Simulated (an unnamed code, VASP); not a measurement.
# MnSe: VASP beside the unnamed code, part 2 of 2

One calculation is typed for both programs; each brings its own data sets. How far apart do they land? The cell is taken from a series of runs on this material, whose earlier steps may have relaxed, scaled, displaced or heated it; both programs get it as it stands.

VASP 6.6.1 and the unnamed code.

So far: Starting point; VASP: relaxation of cell and atoms, PBEsol.

**3. The unnamed code: relaxation of cell and atoms, PBEsol**

Level of this step: the unnamed code beside VASP: Kohn-Sham DFT, plane waves, PBEsol (unnamed code).

Unnamed-code runs on norm-conserving files, of PseudoDojo where its log says so.

The same cell, functional, mesh and smearing now go to the unnamed code, which takes its cutoff from its data sets.

Input file input.yaml:

```yaml
crystal:
  lattice:
    - [0.0, 2.6252642128, 2.6252642128]
    - [2.6252642128, 0.0, 2.6252642128]
    - [2.6252642128, 2.6252642128, 0.0]
  atoms:
    - { symbol: Mn, position: [0.0, 0.0, 0.0], spin: 4.39 }
    - { symbol: Se, position: [0.5, 0.5, 0.5] }
kpoints:
  mp_grid: { grid: [12, 12, 12] }
hamiltonian:
  xc: pbesol
  pseudopotentials: { kind: nc, accuracy: standard }
scf:
  occupations: { method: gaussian, width: 0.1 }
output:
  forces: true
  stress: true
  eigenvalues: true
  populations: true
magnetization:
  spin_polarized: true
relax:
  adjacent_minimum: "off"
  f_tol: 0.005
  max_steps: 80
  cell: { stress_tol: 0.05 }
```

Launch:

```bash
dft run input.yaml --threads 8 --pin off --max-ram 14336MiB --backend cpu --events-out ev --progress --plain --runs-dir out
```

Numbers of over 12 decimals in the logs are rounded to 6 here.

The program printed:

```text
Engine: dft, aarch64-unknown-linux-gnu
Pseudopotentials: kind: nc
Pseudopotential: Mn, nc, valence charge 15, recommended cutoff 1306.14654 eV (normal), Mn.nc.paw (PseudoDojo's, or run here from an input of PseudoDojo's; its table is named by hamiltonian.pseudopotentials.accuracy)
Pseudopotential: Se, nc, valence charge 16, recommended cutoff 1170.089609 eV (normal), Se.nc.paw (PseudoDojo's, or run here from an input of PseudoDojo's; its table is named by hamiltonian.pseudopotentials.accuracy)
Functional definition: PBEsol
  exchange = pbesol_x
  correlation = pbesol_c
Crystal: 2 atoms, lattice volume = 36.187 Å³
Basis set: ecut = 1306.14654 eV, 3839 PW (Γ), exchange–correlation on 90×90×90 points (8 copies of the dense FFT grid, shifted against one another)
Bands: 22, of which v1, the nominal top of the filled ones, is band 16 counted from 1 (15 counted from 0)
Symmetry: 48 space group operations
Space group: Fm-3m (ITA 225), of the structure as read, at distance tolerance 3.3e-5 Å
Magnetic group: BNS 225.116 (UNI 1618), of the structure as read, at distance tolerance 3.3e-5 Å
k-points: 72 of 1728
Non-local potential: Mn, projectors of the file, l = 0: 2, l = 1: 2, l = 2: 2
Non-local potential: Se, projectors of the file, l = 0: 2, l = 1: 2, l = 2: 2
Initial density: superposition of atomic densities (chi_scale 0.1, normalization cell, long waves kept (reshape's long-wave potential 0.00 eV rms))
Starting moments: Σ|m| = 4.39 μB on 1 of 2 sites
Initial wavefunctions: pseudopotential atomic-orbital guess
Functional: x = pbesol(κ = 0.804, μ = 0.123457), c = pbesol(β = 0.046)
SCF iter   1: F=—  HF=-6261.433011 eV  |F-HF|=—  |Δ(HF+E_count)|=         —  Δρ=2.82e-1 (↑9.84e-2 ↓2.82e-1)  dr2=4.98e1  dr2_m=5.24e0  M=2.186 μB ∫|m|=2.347 μB  β_m=0.30  ethr=3.10e-3  ⟨swp⟩=6.1  Hψ=14521  notcnv=0
preconditioner: auto → Kerker (q_TF=auto, 2.659 Å⁻¹)  [metal: Δε(μ)=0.006 eV  Ē_g=10.002 eV  σ=0.100 eV  W_gap=0.03  n_scr=14 (ndim 8)  ℏωp=22.3 eV  f_vac=0.000  D(μ)=5.41/eV (n_scr^D=64)]
spin=Collinear: Kerker preconditioning applied to the charge; magnetization (m = ρ↑ − ρ↓) channel mixes plain (no charge-response kernel on spin).
SCF iter   2: F=—  HF=-6256.319753 eV  |F-HF|=—  |Δ(HF+E_count)|=    5.11e0  Δρ=6.97e-2 (↑6.97e-2 ↓4.54e-2)  dr2=6.11e-1  dr2_m=8.65e-1  M=4.039 μB ∫|m|=4.039 μB  β_m=1.00  ethr=3.10e-3  ⟨swp⟩=3.2  Hψ=7988  notcnv=0  defer=206
SCF iter   3: F=—  HF=-6256.415765 eV  |F-HF|=—  |Δ(HF+E_count)|=   9.60e-2  Δρ=2.33e-2 (↑1.96e-2 ↓2.33e-2)  dr2=2.47e-1  dr2_m=4.39e-2  M=4.251 μB ∫|m|=4.253 μB  β_m=1.00  ethr=1.97e-3  ⟨swp⟩=2.5  Hψ=6099  notcnv=0  defer=199
SCF iter   4: F=—  HF=-6256.338669 eV  |F-HF|=—  |Δ(HF+E_count)|=   7.71e-2  Δρ=1.07e-2 (↑1.07e-2 ↓5.13e-3)  dr2=3.26e-2  dr2_m=1.49e-2  M=4.319 μB ∫|m|=4.320 μB  β_m=1.00  ethr=7.98e-4  ⟨swp⟩=2.7  Hψ=6913  notcnv=0  defer=200
SCF iter   5: F=—  HF=-6256.337444 eV  |F-HF|=—  |Δ(HF+E_count)|=   1.22e-3  Δρ=4.83e-3 (↑4.83e-3 ↓3.85e-3)  dr2=5.96e-3  dr2_m=4.13e-3  M=4.385 μB ∫|m|=4.386 μB  β_m=0.30  ethr=1.05e-4  ⟨swp⟩=2.4  Hψ=4731  notcnv=0  defer=196
Mixer restart at iter 5: flushing history
spin-set hold released at iteration 5 (site moments contracting): the magnetisation degrees of freedom join the quasi-Newton model from the next iteration; the mixer history was flushed
SCF iter   6: F=—  HF=-6256.337435 eV  |F-HF|=—  |Δ(HF+E_count)|=   8.77e-6  Δρ=3.51e-3 (↑3.51e-3 ↓2.99e-3)  dr2=3.87e-3  dr2_m=2.32e-3  M=4.390 μB ∫|m|=4.391 μB  β_m=0.65  ethr=1.92e-5  ⟨swp⟩=1.1  Hψ=3122  notcnv=0  defer=195
SCF iter   7: F=—  HF=-6256.337333 eV  |F-HF|=—  |Δ(HF+E_count)|=   1.03e-4  Δρ=4.59e-4 (↑3.08e-4 ↓4.59e-4)  dr2=1.82e-4  dr2_m=5.77e-6  M=4.400 μB ∫|m|=4.401 μB  β_m=0.66  ethr=1.25e-5  ⟨swp⟩=2.0  Hψ=3861  notcnv=0  defer=195
SCF iter   8: F=—  HF=-6256.337307 eV  |F-HF|=—  |Δ(HF+E_count)|=   2.60e-5  Δρ=2.65e-4 (↑2.65e-4 ↓2.19e-4)  dr2=4.27e-5  dr2_m=7.35e-6  M=4.400 μB ∫|m|=4.402 μB  β_m=0.83  ethr=5.86e-7  ⟨swp⟩=2.0  Hψ=4060  notcnv=0  defer=195
SCF iter   9: F=—  HF=-6256.337479 eV  |F-HF|=—  |Δ(HF+E_count)|=   1.73e-4  Δρ=5.59e-5 (↑4.33e-5 ↓5.59e-5)  dr2=3.24e-6  dr2_m=1.64e-7  M=4.399 μB ∫|m|=4.400 μB  β_m=0.91  ethr=1.38e-7  ⟨swp⟩=1.6  Hψ=3466  notcnv=0  defer=195
[...]
iter 11 did not close the SCF: its close was put off until two iterations running show no level that it waits for move by more than its bar (scf_convergence_deferred on its scf_iter line)
SCF iter  11: F=-6256.337480 eV  HF=-6256.337480 eV  |F-HF|=1.12e-9  |Δ(HF+E_count)|=   3.42e-8  Δρ=1.70e-6 (↑1.43e-6 ↓1.70e-6)  dr2=2.16e-9  dr2_m=1.03e-10  M=4.399 μB ∫|m|=4.400 μB  β_m=0.98  ethr=3.23e-10  ⟨swp⟩=8.5  Hψ=14072  notcnv=0
iter 12 did not close the SCF: its close was put off until two iterations running show no level that it waits for move by more than its bar (scf_convergence_deferred on its scf_iter line)
SCF iter  12: F=-6256.337480 eV  HF=-6256.337480 eV  |F-HF|=2.36e-11  |Δ(HF+E_count)|=   1.27e-9  Δρ=2.72e-7 (↑2.72e-7 ↓2.48e-7)  dr2=2.79e-11  dr2_m=5.20e-12  M=4.399 μB ∫|m|=4.400 μB  β_m=0.99  ethr=6.96e-12  ⟨swp⟩=1.7  Hψ=8778  notcnv=0
SCF iter  13: F=-6256.337480 eV  HF=-6256.337480 eV  |F-HF|=2.73e-12  |Δ(HF+E_count)|=  2.91e-11  Δρ=4.62e-8 (↑4.62e-8 ↓1.93e-8)  dr2=5.58e-13  dr2_m=1.29e-13  M=4.399 μB ∫|m|=4.400 μB  ethr=1.00e-12  ⟨swp⟩=1.0  Hψ=6732  notcnv=0
SCF 1 converged in 13 iterations: F = -6256.337480 eV  dr2 = 5.58e-13
relax step   1: F+E_penalty+E_count = -6256.33748034 eV  Δ(F+E_penalty+E_count) = +0.000e0 eV  max|allowed force component| = 4.399e-28 eV/Å  Δτ_max = 0.0000 Å  P = -0.013 GPa  Ω = 36.187 Å³  (13 SCF iters, dr2 threshold 1.00e-7 eV, accepted)
Initial density: handed on by an earlier stage of this run
Starting moments: Σ|m| = 4.39 μB on 1 of 2 sites; this step starts from the density that it was given
Initial wavefunctions: pseudopotential atomic-orbital guess (no wavefunctions were taken with the density)
iter 1 solved again at ethr=6.93e-8 eV; its pass at ethr=3.10e-3 eV (dr2=2.15e-5 eV) is discarded
SCF iter   1: F=—  HF=-6256.337330 eV  |F-HF|=—  |Δ(HF+E_count)|=         —  Δρ=8.64e-7 (↑8.64e-7 ↓1.72e-7)  dr2=2.20e-10  dr2_m=5.12e-11  M=4.399 μB ∫|m|=4.400 μB  β_m=0.30  ethr=6.93e-8  ⟨swp⟩=4.0  Hψ=25514  notcnv=0
eigensolver tolerance schedule: the retry pair's looser diagonalisation over-reported the residual by 97589.75 of it (diagonalisation noise at an unbounded share of the residual, at the tolerance the schedule requests for it); recorded, not acted on — ethr = c·dr2/N_el stays at c = 1.0e-1
preconditioner: auto → Kerker (q_TF=auto, 2.659 Å⁻¹)  [metal: Δε(μ)=0.040 eV  Ē_g=9.787 eV  σ=0.100 eV  W_gap=0.22  n_scr=14 (ndim 8)  ℏωp=22.3 eV  f_vac=0.000  D(μ)=1.22/eV (n_scr^D=14)]
spin=Collinear: Kerker preconditioning applied to the charge; magnetization (m = ρ↑ − ρ↓) channel mixes plain (no charge-response kernel on spin).
SCF iter   2: F=—  HF=-6256.337480 eV  |F-HF|=—  |Δ(HF+E_count)|=   1.50e-4  Δρ=4.38e-7 (↑4.38e-7 ↓1.68e-7)  dr2=8.45e-11  dr2_m=7.13e-12  M=4.399 μB ∫|m|=4.400 μB  β_m=0.25  ethr=1.00e-12  ⟨swp⟩=4.0  Hψ=8432  notcnv=0
SCF iter   3: F=—  HF=-6256.337480 eV  |F-HF|=—  |Δ(HF+E_count)|=  1.18e-11  Δρ=2.93e-7 (↑2.93e-7 ↓8.82e-8)  dr2=3.17e-11  dr2_m=4.07e-12  M=4.399 μB ∫|m|=4.400 μB  β_m=0.35  ethr=1.00e-12  ⟨swp⟩=1.0  Hψ=3168  notcnv=0
SCF iter   4: F=-6256.337480 eV  HF=-6256.337480 eV  |F-HF|=1.82e-12  |Δ(HF+E_count)|=  5.46e-12  Δρ=1.27e-7 (↑1.27e-7 ↓2.52e-8)  dr2=3.72e-12  dr2_m=1.26e-12  M=4.399 μB ∫|m|=4.400 μB  ethr=1.00e-12  ⟨swp⟩=6.5  Hψ=13874  notcnv=0
SCF 2 converged in 4 iterations: F = -6256.337480 eV  dr2 = 3.72e-12
relax step   2: F+E_penalty+E_count = -6256.33748034 eV  Δ(F+E_penalty+E_count) = +0.000e0 eV  max|allowed force component| = 8.357e-28 eV/Å  Δτ_max = 0.0000 Å  P = -0.013 GPa  Ω = 36.187 Å³  stress off target by 1.26e-2 GPa  SCF on the basis re-selected at this cell (its energy is not comparable with the rows above)  (4 SCF iters)
basis re-selected at this cell: Δ(F+E_penalty+E_count) = +0.000e0 eV, ΔP = -0.000 GPa vs the last step (what re-selecting the basis moved, of the pressure what is left beyond the Pulay correction that the steps carried, after the strain that the cell walked since its last selection, with what the two solves' SCF thresholds leave and, on support functions, any second-order correction that the steps lacked; it is no me [...]
SCF converged after 4 iterations
Magnetization: 4.3987 μB (17.6994 up, 13.3006 down)
Absolute magnetization: 4.4002 μB (∫|ρ↑−ρ↓|)
Spin contamination: 0.0507 ħ² per cell (⟨S²⟩ above its minimum at these occupations)
Per-site moments (μB) at R_I (Å): [(3.994133, 1.08292148778), (0.082414, 1.08292148778)]
Free energy (F): -6256.337480 eV
Harris-Foulkes:  -6256.337480 eV  (|F-HF|=1.82e-12)
Internal energy: -6256.331363 eV  (E = F + TS)
E sigma→0 (E₀):  -6256.334422 eV
Entropy (-TS):   -0.006117 eV (-3.059 meV/atom)
Fermi energy:    13.186909 eV
--- Per-component energies (eV) ---
  E_band       = -592.323925
  E_kinetic    = 3457.020037
  E_local      = -4863.647516  (includes V_loc(G=0)·N_el)
  E_nonlocal   = -1636.121347
  E_hartree    = 1676.357042
  E_xc         = -1148.615667
  E_vxc        = -902.289056  (∫ρ·V_xc dr)
  E_ewald      = -3741.323912
  E_smearing   = -0.006117  (= −TS)
  E_closure    = 0.000000  (closes the sum)
  Σ components = -6256.337480   (vs F -6256.337480, Δ=0.00e0)
--- Forces (eV/Å), atoms counted from 1 ---
  atom   1  Mn     0.00000000    -0.00000000     0.00000000
  atom   2  Se     0.00000000    -0.00000000     0.00000000
  max |Σ_I F_I| component: 1.69e-27 eV/Å
--- Stress (GPa, compression-positive) ---
       -0.012587       0.000000       0.000000
        0.000000      -0.012587       0.000000
        0.000000       0.000000      -0.012587
  P = ⅓ Tr σ = -0.0126 GPa (-0.126 kbar)
--- Band table (eV; the first three rows and the last of 144) ---
  k-point 0 ↑: bands = [... 12 lower, 9.6743, 9.7643, 9.7643, 11.5855, 11.5855, 11.5855, 14.9048, 21.6927, ... 2 higher]
  k-point 1 ↑: bands = [... 12 lower, 9.5440, 9.7240, 9.7240, 11.1118, 11.8236, 11.8236, 15.4969, 20.8355, ... 2 higher]
  k-point 2 ↑: bands = [... 12 lower, 9.1395, 9.8094, 9.8094, 10.5818, 12.3336, 12.3336, 16.4402, 20.1084, ... 2 higher]
  k-point 71 ↓: bands = [... 12 lower, 8.7389, 13.9201, 13.9201, 14.0404, 14.4090, 14.4443, 19.0297, 20.4721, ... 2 higher]
--- Relaxed structure (1 steps of the walk, 1 accepted, 1 SCFs on fresh bases) ---
  F+E_penalty+E_count = -6256.33748034 eV   max|allowed force component| = 8.357e-28 eV/Å   (the final SCF, on the basis selected at the relaxed cell)
  cell:  # Å, volume = 36.1867 Å³
    - [0.0, 2.6252642128, 2.6252642128]
    - [2.6252642128, 0.0, 2.6252642128]
    - [2.6252642128, 2.6252642128, 0.0]
  atoms:
    - { symbol: Mn, position: [0.0, 0.0, 0.0] }
    - { symbol: Se, position: [0.5, 0.5, 0.5] }
--- Löwdin populations: 2 sites ---
  site symbol       q [e]    m [muB]
     0     Mn     14.1259     4.2273
     1     Se     16.7083     0.1462
  spilling = 0.005350 (of n_electrons = 31.000000)
```

Elapsed: 27 s, on 8 threads of Arm Neoverse N1, shared host.

In the SCF lines HF is the Harris–Foulkes energy and dr2 the Hartree energy of the density residual, in eV; the loop may stop once dr2 is under the threshold and the program's other checks hold. Hψ counts applications of the Hamiltonian.

**4. Differences**

Known differences besides the potentials themselves: the data sets hold 31 valence electrons in the unnamed code (on norm-conserving files, of PseudoDojo where its log says so) and 19 in VASP; the cutoff is 1306.15 eV in the unnamed code and 600 eV in VASP; the unnamed code adds a Pulay correction to the stress that steers its cell, VASP none; site moments are counted in spheres of each program's own size. Total energies have different zeros and are not compared.

The two programs side by side:

```
                                         quantity  unnamed  VASP  difference
                                      volume (Å³)   36.19  35.81     +1.06 %
edge a after relaxation, in the typed setting (Å)   3.713  3.700     +0.35 %
                                total moment (μB)    4.40   4.31       +0.09
                               moment on Mn1 (μB)    3.99   3.96       +0.04
                               moment on Se2 (μB)    0.08   0.06       +0.02
```

**5. Results**

```json
{"difference in volume (relaxation of cell and atoms, PBEsol)": "1.1 %"}
```

The difference in volume is 1.1 % (relaxation of cell and atoms, PBEsol), within the 1.2 % picked in this series as the mark of a large difference, as far as the stopping tolerances let one tell. The data sets hold unlike numbers of valence electrons (31 in the unnamed code and 19 in VASP), so part of the differences may come from the potentials. Such differences can come from data sets, numerical settings and the points named under the comparisons, not from the functional's error against experiment.

[Lines on the potential files, build, host, timing and source positions are cut from VASP's logs without a mark.]

[Logs are printed without paths, hosts, clocks, repeated set-up lines and the standing remarks that a program may print on its own settings, such as how far it seeks lower states.]

[Hosts, paths, dates, database ids (printed as entryN), source tags and the programs' standing remarks are cut or masked in the printed files.]

[VASP runs that did not converge can be left out without a line of their own.]
